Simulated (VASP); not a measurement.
# BRh (P6_3/mmc) in VASP: notebook, part 2 of 2

VASP 6.6.1.

## 3. Band structure, BLYP+D3(BJ)

INCAR

```
SYSTEM = BRh
PREC = Accurate ; ENCUT = 520
EDIFF = 1E-6 ; ISMEAR = 0
SIGMA = 0.1 ; LREAL = .False.
LASPH = .True. ; NELM = 100
ALGO = Fast ; ISIF = 2
LWAVE = .False. ; LCHARG = .False.
LMAXMIX = 4 ; GGA = B5
ALDAX = 1.0 ; AGGAX = 1.0
AGGAC = 1.0 ; ALDAC = 0.0
IVDW = 12 ; VDW_S6 = 1.0
VDW_S8 = 2.6996 ; VDW_A1 = 0.4298
VDW_A2 = 4.2359 ; NBANDS = 26
```

BRh.cif

```cif
data_BRh
_cell_length_a 3.37707028
_cell_length_b 3.37707028
_cell_length_c 4.09568486
_cell_angle_alpha 90.00000000
_cell_angle_beta 90.00000000
_cell_angle_gamma 120.00000000
_space_group_name_H-M_alt 'P6_3/mmc'
_space_group_name_Hall '-P 6c 2c'
_space_group_IT_number 194
loop_
_space_group_symop_operation_xyz
'x,y,z'
'-x,-y,-z'
'x-y,x,z+1/2'
'-x+y,-x,-z+1/2'
'-y,x-y,z'
'y,-x+y,-z'
'-x,-y,z+1/2'
'x,y,-z+1/2'
'-x+y,-x,z'
'x-y,x,-z'
'y,-x+y,z+1/2'
'-y,x-y,-z+1/2'
'-y,-x,-z+1/2'
'y,x,z+1/2'
'-x,-x+y,-z'
'x,x-y,z'
'-x+y,y,-z+1/2'
'x-y,-y,z+1/2'
'y,x,-z'
'-y,-x,z'
'x,x-y,-z+1/2'
'-x,-x+y,z+1/2'
'x-y,-y,-z'
'-x+y,y,z'
loop_
_atom_site_label
_atom_site_type_symbol
_atom_site_symmetry_multiplicity
_atom_site_Wyckoff_symbol
_atom_site_fract_x
_atom_site_fract_y
_atom_site_fract_z
_atom_site_occupancy
Rh1 Rh 2 c 0.3333333333 0.6666666667 0.2500000000 1
B1 B 2 a 0.0000000000 0.0000000000 0.5000000000 1
```

KPOINTS

```
Automatic mesh
0
Gamma
  9 9 7
  0 0 0
```

POSCAR

```
Rh B 
 1.0000000000000000
     3.3770702799999999    0.0000000000000000    0.0000000000000000
    -1.6885351399999993    2.9246286528454273    0.0000000000000000
     0.0000000000000000    0.0000000000000000    4.0956848600000004
 Rh  B  
   2   2
Cartesian
 -0.0000000001688530  1.9497524353277724  1.0239212150000001
  1.6885351401688533  0.9748762175176549  3.0717636450000003
  0.0000000000000000  0.0000000000000000  2.0478424300000002
  0.0000000000000000  0.0000000000000000  0.0000000000000000
```

KPOINTS_OPT

```
path GMKGALHA,LM,KH
10
line-mode
reciprocal
 0.0000000000  0.0000000000  0.0000000000  G
 0.5000000000  0.0000000000  0.0000000000  M

 0.5000000000  0.0000000000  0.0000000000  M
 0.3333333333  0.3333333333  0.0000000000  K

 0.3333333333  0.3333333333  0.0000000000  K
 0.0000000000  0.0000000000  0.0000000000  G

 0.0000000000  0.0000000000  0.0000000000  G
 0.0000000000  0.0000000000  0.5000000000  A

 0.0000000000  0.0000000000  0.5000000000  A
 0.5000000000  0.0000000000  0.5000000000  L

 0.5000000000  0.0000000000  0.5000000000  L
 0.3333333333  0.3333333333  0.5000000000  H

 0.3333333333  0.3333333333  0.5000000000  H
 0.0000000000  0.0000000000  0.5000000000  A

 0.5000000000  0.0000000000  0.5000000000  L
 0.5000000000  0.0000000000  0.0000000000  M

 0.3333333333  0.3333333333  0.0000000000  K
 0.3333333333  0.3333333333  0.5000000000  H
```

Potentials or basis: VASP PAW PBE potentials, release 64 (Rh_pv, B).

Run with:

```bash
ase convert -i cif -o vasp BRh.cif POSCAR
cat potpaw_PBE.64/Rh_pv/POTCAR potpaw_PBE.64/B/POTCAR > POTCAR
mpirun -np 1 vasp_std > vasp.out
```

OUTCAR:

```text
SYSTEM = BRh
   PREC = Accurate
   ENCUT = 520
   EDIFF = 1E-6
   ISMEAR = 0
   LREAL = .False.
   LASPH = .True.
   NELM = 100
   ISIF = 2
   GGA = B5
   IVDW = 12
 IVDW          = 12

 ion  position               nearest neighbor table
   1  0.333  0.667  0.250-   3 2.20   4 2.20   3 2.20   4 2.20   3 2.20   4 2.20   2 2.83   2 2.83
                             2 2.83   2 2.83   2 2.83   2 2.83
   2  0.667  0.333  0.750-   3 2.20   4 2.20   3 2.20   4 2.20   3 2.20   4 2.20   1 2.83   1 2.83
                             1 2.83   1 2.83   1 2.83   1 2.83
   3  0.000  0.000  0.500-   4 2.05   4 2.05   1 2.20   2 2.20   1 2.20   2 2.20   2 2.20   1 2.20

[... 909 lines left out ...]
  -------------------------------------------------------------------------------------
  Total      -0.23859    -0.23859     0.21588     0.00000     0.00000    -0.00000
  in kB      -9.44981    -9.44981     8.55037     0.00000     0.00000    -0.00000
  external pressure =       -3.45 kB  Pullay stress =        0.00 kB

 VOLUME and BASIS-vectors are now :
 -----------------------------------------------------------------------------
  energy-cutoff  :      520.00
  volume of cell :       40.45
      direct lattice vectors                 reciprocal lattice vectors
     3.377070280  0.000000000  0.000000000     0.296114655  0.170961876  0.000000000
    -1.688535140  2.924628653  0.000000000     0.000000000  0.341923751  0.000000000
     0.000000000  0.000000000  4.095684860     0.000000000  0.000000000  0.244159410

 POSITION                                       TOTAL-FORCE (eV/Angst)
 -----------------------------------------------------------------------------------
     -0.00000      1.94975      1.02392         0.000000     -0.000000      0.000000
      1.68854      0.97488      3.07176        -0.000000      0.000000      0.000000
      0.00000      0.00000      2.04784         0.000000      0.000000      0.000000
      0.00000      0.00000      0.00000         0.000000      0.000000      0.000000
 -----------------------------------------------------------------------------------
    total drift:                               -0.000000      0.000000     -0.000000

  FREE ENERGIE OF THE ION-ELECTRON SYSTEM (eV)
  ---------------------------------------------------
  free  energy   TOTEN  =       -29.3868739440 eV

  energy  without entropy=      -29.3825359920  energy(sigma->0) =      -29.38470497
```

OSZICAR:

```text
N       E                     dE             d eps       ncg     rms          rms(c)
DAV:   1     0.379073371152E+03    0.37907E+03   -0.22098E+04  2504   0.154E+03
DAV:   2    -0.162583448229E+02   -0.39533E+03   -0.38353E+03  2636   0.458E+02
DAV:   3    -0.282024413503E+02   -0.11944E+02   -0.11781E+02  3008   0.840E+01
[... 22 lines left out ...]
       N       E                     dE             ncg
DAV:   1     0.121976793659E+05   -0.51007E+05     2184
DAV:   2    -0.414688684076E+04   -0.16345E+05     2336
DAV:   3    -0.458411633660E+04   -0.43723E+03     2630
DAV:   4    -0.458770054388E+04   -0.35842E+01     2404
DAV:   5    -0.458775372008E+04   -0.53176E-01     2544
DAV:   6    -0.458775528152E+04   -0.15614E-02     2738
DAV:   7    -0.458775531410E+04   -0.32584E-04     2302
DAV:   8    -0.458775531513E+04   -0.10279E-05     1602
DAV:   9    -0.458775531530E+04   -0.17149E-06     1336
```

Run time: 1.9 min. Hardware: 1 thread of Intel Xeon Platinum 8259CL at 2.50GHz (Skylake/Cascade Lake), shared host; peak memory 0.22 GiB.

Results:

```yaml
Free_energy: -29.3869 eV
Pressure: -0.3 GPa
Band_gap_along_the_path: none (metal or under the smearing width)
Dispersion_energy_per_atom: -0.979 eV
```

Levels at the corners of the path, in eV from the Fermi level:
| point | band 16 | band 17 | band 18 | band 19 | band 20 | band 21 |
| --- | --- | --- | --- | --- | --- | --- |
| Γ | -2.93 | -2.93 | -2.34 | -0.10 | 5.53 | 5.53 |
| M | -2.04 | -1.32 | -0.83 | -0.39 | 1.12 | 3.18 |
| M | -2.04 | -1.32 | -0.83 | -0.39 | 1.12 | 3.18 |
| K | -1.62 | -1.62 | -0.88 | -0.75 | 0.90 | 4.40 |
| K | -1.62 | -1.62 | -0.88 | -0.75 | 0.90 | 4.40 |
| Γ | -2.93 | -2.93 | -2.34 | -0.10 | 5.53 | 5.53 |
| Γ | -2.93 | -2.93 | -2.34 | -0.10 | 5.53 | 5.53 |
| A | -1.79 | -1.79 | -1.79 | 4.52 | 4.52 | 4.52 |
| A | -1.79 | -1.79 | -1.79 | 4.52 | 4.52 | 4.52 |
| L | -2.69 | -1.93 | -1.93 | 0.77 | 0.77 | 4.07 |
| L | -2.69 | -1.93 | -1.93 | 0.77 | 0.77 | 4.07 |
| H | -2.40 | -1.93 | -1.93 | 0.90 | 0.90 | 2.28 |
| H | -2.40 | -1.93 | -1.93 | 0.90 | 0.90 | 2.28 |
| A | -1.79 | -1.79 | -1.79 | 4.52 | 4.52 | 4.52 |
| L | -2.69 | -1.93 | -1.93 | 0.77 | 0.77 | 4.07 |
| M | -2.04 | -1.32 | -0.83 | -0.39 | 1.12 | 3.18 |
| K | -1.62 | -1.62 | -0.88 | -0.75 | 0.90 | 4.40 |
| H | -2.40 | -1.93 | -1.93 | 0.90 | 0.90 | 2.28 |

Caveat: the PAW data sets were made with another functional, which shifts forces and pressure a little; pairwise dispersion overbinds metals, which lowers pressure and volume.

## 4. For comparison

An earlier run on the cell as given: functional PBE; potentials or basis VASP PAW PBE potentials, release 64 (Rh_pv, B); cutoff 520 eV; k mesh 9 × 9 × 7; occupations fermi-dirac, width 0.05 eV; no spin polarisation.

- Pressure: 3.4 GPa
- Band gap on the k mesh: none (metal or under the smearing width)

## 5. The runs side by side

| task | level | potentials or basis | spin | U | k mesh | cutoff (eV) | smearing | LDAUTYPE | hund's J | k mesh for the DOS | pressure (GPa) |
| --- | --- | --- | --- | --- | --- | --- | --- | --- | --- | --- | --- |
| density of states | RPBE+D3+U | VASP PAW PBE potentials, release 64 (Rh_pv, B_s) | SOC, no magnetisation | Rh d U = 1 eV, J = 1.0 eV | 7 × 7 × 5 | 400 | tetrahedron 0.05 eV | 2 | 1 | 11 × 11 × 8 | - |
| band structure | BLYP+D3(BJ) | VASP PAW PBE potentials, release 64 (Rh_pv, B) | off | - | 9 × 9 × 7 | 520 | gaussian 0.1 eV | - | - | - | -0.3 |
| single point | PBE | VASP PAW PBE potentials, release 64 (Rh_pv, B) | off | - | 9 × 9 × 7 | 520 | fermi-dirac 0.05 eV | - | - | - | 3.4 |

Alike in all rows: cell as given.

Caveats: the PAW data sets were made with another functional, which shifts forces and pressure a little (some runs); the U is typed as a test and isn't derived for this compound (some runs); pairwise dispersion overbinds metals, which lowers pressure and volume (some runs).

Total energies depend on the potentials used, so only differences within one code and one set of settings carry meaning.
